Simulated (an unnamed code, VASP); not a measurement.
# Zr (Zirconium): VASP beside the unnamed code

One calculation is typed for both programs; each brings its own data sets. How far apart do they land? The cell is taken from a series of runs on this material, whose earlier steps may have relaxed, scaled, displaced or heated it; both programs get it as it stands.

Calculated with the unnamed code; plane waves, with VASP 6.6.1 beside it; r2SCAN with rVV10.

**1. The starting structure**

The structure is hexagonal, space group P6_3/mmc (No. 194). Conventional cell: a = 3.234 Å, b = 3.234 Å, c = 5.137 Å, α = 90.00°, β = 90.00°, γ = 120.00°. Nearest to Zr lie 12 Zr at 3.18 to 3.23 Å.

Structure file:

```
Zr
1.0
     3.23426    0.00000    0.00000
    -1.61713    2.80095    0.00000
     0.00000    0.00000    5.13669
Zr
2
Direct
  0.33333 0.66667 0.25000
  0.66667 0.33333 0.75000
```

**2. VASP: zone-centre phonons, r2SCAN with rVV10**

Second derivatives magnify differences that forces hide, and they need a tight electronic threshold.

Lines of VASP's logs that name or quote its potential files are left out.

INCAR reads:

```
SYSTEM = Zr
PREC = Accurate
ENCUT = 550
EDIFF = 1E-08
NELM = 120
ISMEAR = 1
SIGMA = 0.2
LREAL = .FALSE.
ALGO = Normal
METAGGA = R2SCAN
LUSE_VDW = .TRUE.
IVDW_NL = 2
BPARAM = 11.95
CPARAM = 0.0093
LASPH = .TRUE.
NBANDS = 18
LORBIT = 11
LWAVE = .FALSE.
LCHARG = .FALSE.
ISIF = 2
IBRION = 6
NFREE = 2
POTIM = 0.015
NSW = 1
GGA_COMPAT = .FALSE.
LMIXTAU = .TRUE.
KPAR = 2
```

POSCAR reads:

```
Zr
1.0
    3.2342584168      0.0000000000      0.0000000000
   -1.6171292084      2.8009499513      0.0000000000
    0.0000000000      0.0000000000      5.1366922686
Zr
2
Direct
    0.3333333334      0.6666666668      0.2500000000
    0.6666666668      0.3333333334      0.7500000000
```

KPOINTS reads:

```
Automatic mesh
0
Gamma
18 18 10
0 0 0
```

PAW data sets: Zr_sv (PBE family, release 64).

Started as:

```
$ mpirun -np 2 vasp_std
```

Numbers of over 12 decimals in the logs are rounded to 6 here.

What it wrote:

```text
[banner, memory and clock lines left out]
running    2 mpi-ranks, on    1 nodes
 distrk:  each k-point on    1 cores,    2 groups
 distr:  one band on    1 cores,    1 groups

 POSCAR found type information on POSCAR Zr
 POSCAR found :  1 types and       2 ions
|                                                                             |
|               ----> ADVICE to this user running VASP <----                  |
|                                                                             |
|     You have switched on vdW-DFT.                                           |
|     This routine was written and supplied by Jiri Klimes. We recommend      |
|     that you carefully read and cite the following publications:            |
|       J. Klimes, D.R. Bowler, A. Michelides                                 |
|          J. Phys.: Cond Matt. 22 022201 (2010)                              |
|       J. Klimes, D.R. Bowler, A. Michelides                                 |
|          Phys. Rev. B. 83, 195131 (2011)                                    |
|     and references therein.                                                 |
|                                                                             |

|                                                                             |
|               ----> ADVICE to this user running VASP <----                  |
|                                                                             |
|     You enforced a specific xc type in the INCAR file but a different       |
|     [... a line on the potential file left out ...]
|     I HOPE YOU KNOW WHAT YOU ARE DOING!                                     |
|                                                                             |

 LDA part: xc-table for (None), standard interpolation
 POSCAR, INCAR and KPOINTS ok, starting setup
 FFT: planning ... GRIDC
 FFT: planning ... GRID_SOFT
 FFT: planning ... GRID
 WAVECAR not read
 entering main loop
       N       E                     dE             d eps       ncg     rms          rms(c)
Total rVV10 correction in eV:      0.4729288    24.0265097
Total rVV10 correction in eV:      0.4729288    24.0265097
DAV:   1     0.193465696112E+03    0.19347E+03   -0.14129E+04  7992   0.142E+03
DAV:   2    -0.388873721308E+02   -0.23235E+03   -0.22863E+03  9492   0.403E+02
DAV:   3    -0.580247089861E+02   -0.19137E+02   -0.18928E+02 15238   0.793E+01
DAV:   4    -0.585208019845E+02   -0.49609E+00   -0.49559E+00  9330   0.145E+01
DAV:   5    -0.585372212883E+02   -0.16419E-01   -0.16413E-01 12342   0.172E+00    0.182E+01
Total rVV10 correction in eV:      0.4466824    24.0265098
Total rVV10 correction in eV:      0.4466824    24.0265098
DAV:   6    -0.469082690439E+02    0.11629E+02   -0.10530E+01 10304   0.210E+01    0.470E+00
Total rVV10 correction in eV:      0.4346136    24.0265097
Total rVV10 correction in eV:      0.4346136    24.0265097
DAV:   7    -0.434740088295E+02    0.34343E+01   -0.16856E+00  8924   0.113E+01    0.132E+00
Total rVV10 correction in eV:      0.4346626    24.0265097
Total rVV10 correction in eV:      0.4346626    24.0265097
DAV:   8    -0.454108705765E+02   -0.19369E+01   -0.76493E-01  8462   0.944E+00    0.784E-01
Total rVV10 correction in eV:      0.4300206    24.0265097
Total rVV10 correction in eV:      0.4300206    24.0265097
DAV:   9    -0.445347102200E+02    0.87616E+00   -0.11404E+00  8038   0.950E+00    0.797E-01
Total rVV10 correction in eV:      0.4295416    24.0265097
Total rVV10 correction in eV:      0.4295416    24.0265097
DAV:  10    -0.444364802301E+02    0.98230E-01   -0.26063E-01  8726   0.378E+00    0.879E-01
Total rVV10 correction in eV:      0.4319717    24.0265097
Total rVV10 correction in eV:      0.4319717    24.0265097
DAV:  11    -0.450651750787E+02   -0.62869E+00   -0.35844E-01  8890   0.408E+00    0.397E-01
Total rVV10 correction in eV:      0.4315866    24.0265097
Total rVV10 correction in eV:      0.4315866    24.0265097
DAV:  12    -0.450608650920E+02    0.43100E-02   -0.16468E-02 11550   0.118E+00    0.310E-01
Total rVV10 correction in eV:      0.4311833    24.0265097
Total rVV10 correction in eV:      0.4311833    24.0265097
DAV:  13    -0.450698021801E+02   -0.89371E-02   -0.34171E-03  8586   0.602E-01    0.154E-01
Total rVV10 correction in eV:      0.4308319    24.0265097
Total rVV10 correction in eV:      0.4308319    24.0265097
DAV:  14    -0.450662901420E+02    0.35120E-02   -0.23570E-03  9384   0.368E-01    0.104E-01
Total rVV10 correction in eV:      0.4308762    24.0265097
Total rVV10 correction in eV:      0.4308762    24.0265097
DAV:  15    -0.450659548922E+02    0.33525E-03   -0.56730E-04  9624   0.208E-01    0.538E-02
[...]
DAV:   7    -0.450662493771E+02    0.42667E-05   -0.55745E-05 41398   0.634E-02    0.129E-03
Total rVV10 correction in eV:      0.4309530    24.0265097
Total rVV10 correction in eV:      0.4309530    24.0265097
DAV:   8    -0.450662628129E+02   -0.13436E-04   -0.14468E-05 39522   0.320E-02    0.681E-04
Total rVV10 correction in eV:      0.4309538    24.0265097
Total rVV10 correction in eV:      0.4309538    24.0265097
DAV:   9    -0.450662626295E+02    0.18342E-06   -0.40079E-07 44280   0.573E-03    0.204E-04
Total rVV10 correction in eV:      0.4309541    24.0265097
Total rVV10 correction in eV:      0.4309541    24.0265097
[...]
Total rVV10 correction in eV:      0.4309591    24.0265097
DAV:   9    -0.450659612528E+02    0.74142E-05   -0.19968E-06 13944   0.135E-02    0.215E-04
Total rVV10 correction in eV:      0.4309591    24.0265097
Total rVV10 correction in eV:      0.4309591    24.0265097
DAV:  10    -0.450660061561E+02   -0.44903E-04   -0.19094E-07 16084   0.367E-03    0.861E-05
Total rVV10 correction in eV:      0.4309591    24.0265097
Total rVV10 correction in eV:      0.4309591    24.0265097
DAV:  11    -0.450660092410E+02   -0.30850E-05   -0.84526E-08 13098   0.274E-03    0.332E-05
Total rVV10 correction in eV:      0.4309591    24.0265097
Total rVV10 correction in eV:      0.4309591    24.0265097
DAV:  12    -0.450660104438E+02   -0.12028E-05   -0.44467E-09  7038   0.691E-04    0.106E-05
Total rVV10 correction in eV:      0.4309591    24.0265097
Total rVV10 correction in eV:      0.4309591    24.0265097
DAV:  13    -0.450660084169E+02    0.20269E-05   -0.21832E-09  6636   0.449E-04    0.621E-06
Total rVV10 correction in eV:      0.4309591    24.0265097
Total rVV10 correction in eV:      0.4309591    24.0265097
DAV:  14    -0.450660085611E+02   -0.14423E-06   -0.29608E-10  6462   0.154E-04    0.295E-06
Total rVV10 correction in eV:      0.4309591    24.0265097
Total rVV10 correction in eV:      0.4309591    24.0265097
DAV:  15    -0.450660085855E+02   -0.24405E-07   -0.68285E-11  6364   0.581E-05    0.186E-06
Total rVV10 correction in eV:      0.4309591    24.0265097
Total rVV10 correction in eV:      0.4309591    24.0265097
DAV:  16    -0.450660081282E+02    0.45729E-06   -0.51792E-11  6270   0.618E-05    0.885E-07
Total rVV10 correction in eV:      0.4309591    24.0265097
Total rVV10 correction in eV:      0.4309591    24.0265097
DAV:  17    -0.450660080144E+02    0.11383E-06   -0.17123E-11  6226   0.276E-05    0.700E-07
Total rVV10 correction in eV:      0.4309591    24.0265097
Total rVV10 correction in eV:      0.4309591    24.0265097
DAV:  18    -0.450660081052E+02   -0.90732E-07   -0.81457E-12  6186   0.192E-05    0.278E-07
Total rVV10 correction in eV:      0.4309591    24.0265097
Total rVV10 correction in eV:      0.4309591    24.0265097
DAV:  19    -0.450660080881E+02    0.17063E-07   -0.55840E-12  6172   0.112E-05    0.221E-07
Total rVV10 correction in eV:      0.4309591    24.0265097
Total rVV10 correction in eV:      0.4309591    24.0265097
DAV:  20    -0.450660081058E+02   -0.17742E-07   -0.21939E-12  6166   0.846E-06    0.130E-07
Total rVV10 correction in eV:      0.4309591    24.0265097
Total rVV10 correction in eV:      0.4309591    24.0265097
DAV:  21    -0.450660081145E+02   -0.86866E-08   -0.20106E-12  6152   0.552E-06
Total rVV10 correction in eV:      0.4309591    24.0265097
Total rVV10 correction in eV:      0.4309591    24.0265097
Total rVV10 correction in eV:      0.4309591    24.0265097
Total rVV10 correction in eV:      0.4309591    24.0265097
   4 F= -.45066008E+02 E0= -.45067219E+02  d E =0.363116E-02
 Finite differences progress:
  Degree of freedom:   2/  2
  Displacement:        1/  2
  Total:               3/  4
 bond charge predicted
       N       E                     dE             d eps       ncg     rms          rms(c)
Total rVV10 correction in eV:      0.4309973    24.0265097
Total rVV10 correction in eV:      0.4309973    24.0265097
DAV:   1    -0.450239945810E+02    0.42014E-01   -0.29646E+00 11880   0.179E+01    0.188E-01
Total rVV10 correction in eV:      0.4309603    24.0265097
Total rVV10 correction in eV:      0.4309603    24.0265097
DAV:   2    -0.450622817615E+02   -0.38287E-01   -0.10170E-01 12262   0.303E+00    0.108E-01
Total rVV10 correction in eV:      0.4309669    24.0265097
Total rVV10 correction in eV:      0.4309669    24.0265097
DAV:   3    -0.450631445743E+02   -0.86281E-03   -0.35953E-02 12014   0.155E+00    0.830E-02
Total rVV10 correction in eV:      0.4309651    24.0265097
Total rVV10 correction in eV:      0.4309651    24.0265097
DAV:   4    -0.450656605320E+02   -0.25160E-02   -0.43173E-03 12552   0.547E-01    0.568E-02
Total rVV10 correction in eV:      0.4309528    24.0265097
Total rVV10 correction in eV:      0.4309528    24.0265097
DAV:   5    -0.450658355678E+02   -0.17504E-03   -0.87454E-04 14894   0.231E-01    0.987E-03
Total rVV10 correction in eV:      0.4309554    24.0265097
Total rVV10 correction in eV:      0.4309554    24.0265097
DAV:   6    -0.450659865703E+02   -0.15100E-03   -0.52102E-04 12484   0.201E-01    0.310E-03
Total rVV10 correction in eV:      0.4309568    24.0265097
Total rVV10 correction in eV:      0.4309568    24.0265097
DAV:   7    -0.450659867421E+02   -0.17177E-06   -0.12075E-04 12532   0.982E-02    0.231E-03
Total rVV10 correction in eV:      0.4309583    24.0265097
Total rVV10 correction in eV:      0.4309583    24.0265097
DAV:   8    -0.450660078540E+02   -0.21112E-04   -0.25742E-05 12814   0.427E-02    0.109E-03
Total rVV10 correction in eV:      0.4309591    24.0265097
Total rVV10 correction in eV:      0.4309591    24.0265097
DAV:   9    -0.450660078261E+02    0.27871E-07   -0.23812E-06 18872   0.115E-02    0.629E-04
Total rVV10 correction in eV:      0.4309593    24.0265097
Total rVV10 correction in eV:      0.4309593    24.0265097
DAV:  10    -0.450660079024E+02   -0.76292E-07   -0.14120E-06 12736   0.900E-03    0.177E-04
Total rVV10 correction in eV:      0.4309591    24.0265097
Total rVV10 correction in eV:      0.4309591    24.0265097
DAV:  11    -0.450660080860E+02   -0.18363E-06   -0.31843E-07 12642   0.504E-03    0.471E-05
Total rVV10 correction in eV:      0.4309591    24.0265097
Total rVV10 correction in eV:      0.4309591    24.0265097
DAV:  12    -0.450660081068E+02   -0.20825E-07   -0.56544E-09  7994   0.745E-04    0.258E-05
Total rVV10 correction in eV:      0.4309591    24.0265097
Total rVV10 correction in eV:      0.4309591    24.0265097
DAV:  13    -0.450660080948E+02    0.12029E-07   -0.21483E-09  6540   0.417E-04    0.101E-05
Total rVV10 correction in eV:      0.4309591    24.0265097
Total rVV10 correction in eV:      0.4309591    24.0265097
DAV:  14    -0.450660081020E+02   -0.72368E-08   -0.56273E-10  6338   0.218E-04
Total rVV10 correction in eV:      0.4309591    24.0265097
Total rVV10 correction in eV:      0.4309591    24.0265097
Total rVV10 correction in eV:      0.4309591    24.0265097
Total rVV10 correction in eV:      0.4309591    24.0265097
   5 F= -.45066008E+02 E0= -.45067218E+02  d E =0.363116E-02
 Finite differences progress:
  Degree of freedom:   2/  2
  Displacement:        2/  2
  Total:               4/  4
```

Parts of OUTCAR (step 2):

```text
ion  position               nearest neighbor table
   1  0.333  0.667  0.250-   2 3.18   2 3.18   2 3.18   2 3.18   2 3.18   2 3.18
   2  0.667  0.333  0.750-   1 3.18   1 3.18   1 3.18   1 3.18   1 3.18   1 3.18

  LATTYP: Found a hexagonal cell.
 ALAT       =     3.2342584168
 C/A-ratio  =     1.5882133109

 Subroutine GETGRP returns: Found 24 space group operations
 (whereof 12 operations were pure point group operations)

The static configuration has the point symmetry D_3d.
 The point group associated with its full space group is D_6h.

 Found    222 irreducible k-points:

   k-points           NKPTS =    222   k-points in BZ     NKDIM =    222   number of bands    NBANDS=     18

   dimension x,y,z NGX =    28 NGY =   28 NGZ =   40
   dimension x,y,z NGXF=    56 NGYF=   56 NGZF=   80

   ENCUT  =  550.0 eV  40.42 Ry    6.36 a.u.   6.18  6.18  9.82*2*pi/ulx,y,z

   NELECT =      24.0000    total number of electrons

 k-points in reciprocal lattice and weights: Automatic mesh
   0.00000000  0.00000000  0.00000000       0.000
   0.05555556 -0.00000000  0.00000000       0.002
   0.11111111 -0.00000000  0.00000000       0.002
   0.16666667 -0.00000000  0.00000000       0.002
   0.22222222 -0.00000000  0.00000000       0.002
   0.27777778  0.00000000  0.00000000       0.002
   0.33333333  0.00000000  0.00000000       0.002
   0.38888889  0.00000000  0.00000000       0.002
   0.44444444 -0.00000000  0.00000000       0.002
[...]
0.33333333  0.27777778  0.50000000       0.004
   0.33333333  0.33333333  0.50000000       0.001

 average (electrostatic) potential at core
       1 -79.8207       2 -79.8207

 E-fermi :   9.0522

 k-point     1 :       0.0000    0.0000    0.0000
  band No.  band energies     occupation
    ...
      6     -18.2971      2.00000
      7     -18.2922      2.00000
      8     -18.2922      2.00000
      9       3.0111      2.00000
     10       5.8272      2.00000
     11      10.0093     -0.00000
     12      10.0093     -0.00000
     13      10.0708     -0.00000
     14      10.2188     -0.00000
     15      10.7639     -0.00000
    ...

 k-point     2 :       0.0556   -0.0000    0.0000
  band No.  band energies     occupation
    ...
      6     -18.3153      2.00000
      7     -18.3013      2.00000
      8     -18.2949      2.00000
      9       3.1022      2.00000
     10       5.9092      2.00000
     11       9.7355     -0.00002
     12       9.9164     -0.00000
     13      10.0929     -0.00000
     14      10.4174     -0.00000
     15      10.6832     -0.00000
    ...

 k-point     3 :       0.1111   -0.0000    0.0000
  band No.  band energies     occupation
    ...
      6     -18.3810      2.00000
      7     -18.3143      2.00000
      8     -18.3032      2.00000
      9       3.3681      2.00000
     10       6.1400      2.00000
     11       9.3265     -0.06553
     12       9.4744     -0.01099
     13      10.3411     -0.00000
     14      10.4398     -0.00000
     15      10.7270     -0.00000
    ...

  Total        0.0476205      0.0476205      0.0434203     -0.0000000      0.0000000      0.0000000
  in kB        1.6396097      1.6396097      1.4949961     -0.0000000      0.0000000      0.0000000
  external PRESSURE =       1.5914052 kB  Pullay stress =       0.0000000 kB

  energy-cutoff  :      550.00
  volume of cell :       46.53
      direct lattice vectors                 reciprocal lattice vectors
     3.234258417  0.000000000  0.000000000     0.309189889  0.178510865  0.000000000
    -1.617129208  2.800949951  0.000000000     0.000000000  0.357021731  0.000000000
     0.000000000  0.000000000  5.136692269     0.000000000  0.000000000  0.194677810

 POSITION                                       TOTAL-FORCE (eV/Angst)
 -----------------------------------------------------------------------------------
      0.00000      1.86730      1.26917         0.000000     -0.000000      0.054378
      1.61713      0.93365      3.85252        -0.000000      0.000000     -0.054378
 -----------------------------------------------------------------------------------
    total drift:                               -0.000001     -0.000001      0.000002

  FREE ENERGIE OF THE ION-ELECTRON SYSTEM (eV)
  ---------------------------------------------------
  free  energy   TOTEN  =       -45.0660081020 eV

  energy  without entropy=      -45.0696392647  energy(sigma->0) =      -45.06721849

 Eigenvectors and eigenvalues of the dynamical matrix
 ----------------------------------------------------

   1 f  =    4.407097 THz    27.690610 2PiTHz  147.004949 cm-1    18.226283 meV
             X         Y         Z           dx          dy          dz
      0.000000  1.867300  1.284173     0.000000    0.000000    0.707107
      1.617129  0.933650  3.852519    -0.000000   -0.000000   -0.707107

   2 f  =    2.678224 THz    16.827777 2PiTHz   89.335931 cm-1    11.076239 meV
             X         Y         Z           dx          dy          dz
      0.000000  1.867300  1.284173    -0.707107   -0.000002   -0.000000
      1.617129  0.933650  3.852519     0.707107    0.000002   -0.000000

   3 f  =    2.678224 THz    16.827777 2PiTHz   89.335931 cm-1    11.076239 meV
             X         Y         Z           dx          dy          dz
      0.000000  1.867300  1.284173    -0.000002    0.707107   -0.000000
      1.617129  0.933650  3.852519     0.000002   -0.707107    0.000000

   4 f  =    0.000000 THz     0.000000 2PiTHz    0.000001 cm-1     0.000000 meV
             X         Y         Z           dx          dy          dz
      0.000000  1.867300  1.284173     0.706991   -0.012323    0.003371
      1.617129  0.933650  3.852519     0.706991   -0.012323    0.003371

   5 f  =    0.000000 THz     0.000000 2PiTHz    0.000000 cm-1     0.000000 meV
             X         Y         Z           dx          dy          dz
      0.000000  1.867300  1.284173     0.007659    0.259488   -0.657729
      1.617129  0.933650  3.852519     0.007659    0.259488   -0.657729

   6 f/i=    0.000000 THz     0.000000 2PiTHz    0.000000 cm-1     0.000000 meV
             X         Y         Z           dx          dy          dz
      0.000000  1.867300  1.284173    -0.010226   -0.657658   -0.259579
      1.617129  0.933650  3.852519    -0.010226   -0.657658   -0.259579

 ELASTIC MODULI CONTR FROM IONIC RELAXATION (kBar)
 Direction    XX          YY          ZZ          XY          YZ          ZX
 --------------------------------------------------------------------------------
 XX        -134.6864    134.6864     -0.0000      0.0000      0.0000      0.0000
 YY         134.6864   -134.6864      0.0000     -0.0000      0.0000      0.0000
 ZZ          -0.0000      0.0000     -0.0000      0.0000      0.0000      0.0000
 XY           0.0000     -0.0000      0.0000   -134.6864      0.0000      0.0000
 YZ           0.0000      0.0000      0.0000      0.0000      0.0000      0.0000
 ZX           0.0000      0.0000      0.0000      0.0000      0.0000      0.0000
 --------------------------------------------------------------------------------

 total charge
# of ion       s       p       d       tot
------------------------------------------
    1        2.227   5.968   1.579   9.774
    2        2.227   5.968   1.579   9.774
--------------------------------------------------
tot          4.454  11.936   3.158  19.548

[... 3 further parts left out ...]
```

CONTCAR:

```
Zr
   1.00000000000000
     3.2342584167999999    0.0000000000000000    0.0000000000000000
    -1.6171292084000000    2.8009499512999998    0.0000000000000000
     0.0000000000000000    0.0000000000000000    5.1366922686000001
  Zr
     2
Direct
     0.3333333333999988    0.6666666667999975    0.2470798328543656
     0.6666666667999976    0.3333333333999988    0.7500000000000000
```

The last energy, forces, stress and levels in OUTCAR belong to the last displaced cell, not to the cell of POSCAR.

Levels, forces or a CONTCAR printed for this step are those of its last displaced cell, not of the structure at rest.

(Continued in part 2 of 2.)

[Lines on the potential files, build, host, timing and source positions are cut from VASP's logs without a mark.]

[Logs are printed without paths, hosts, clocks, repeated set-up lines and the standing remarks that a program may print on its own settings, such as how far it seeks lower states.]

[Hosts, paths, dates, database ids (printed as entryN), source tags and the programs' standing remarks are cut or masked in the printed files.]

[VASP runs that did not converge can be left out without a line of their own.]
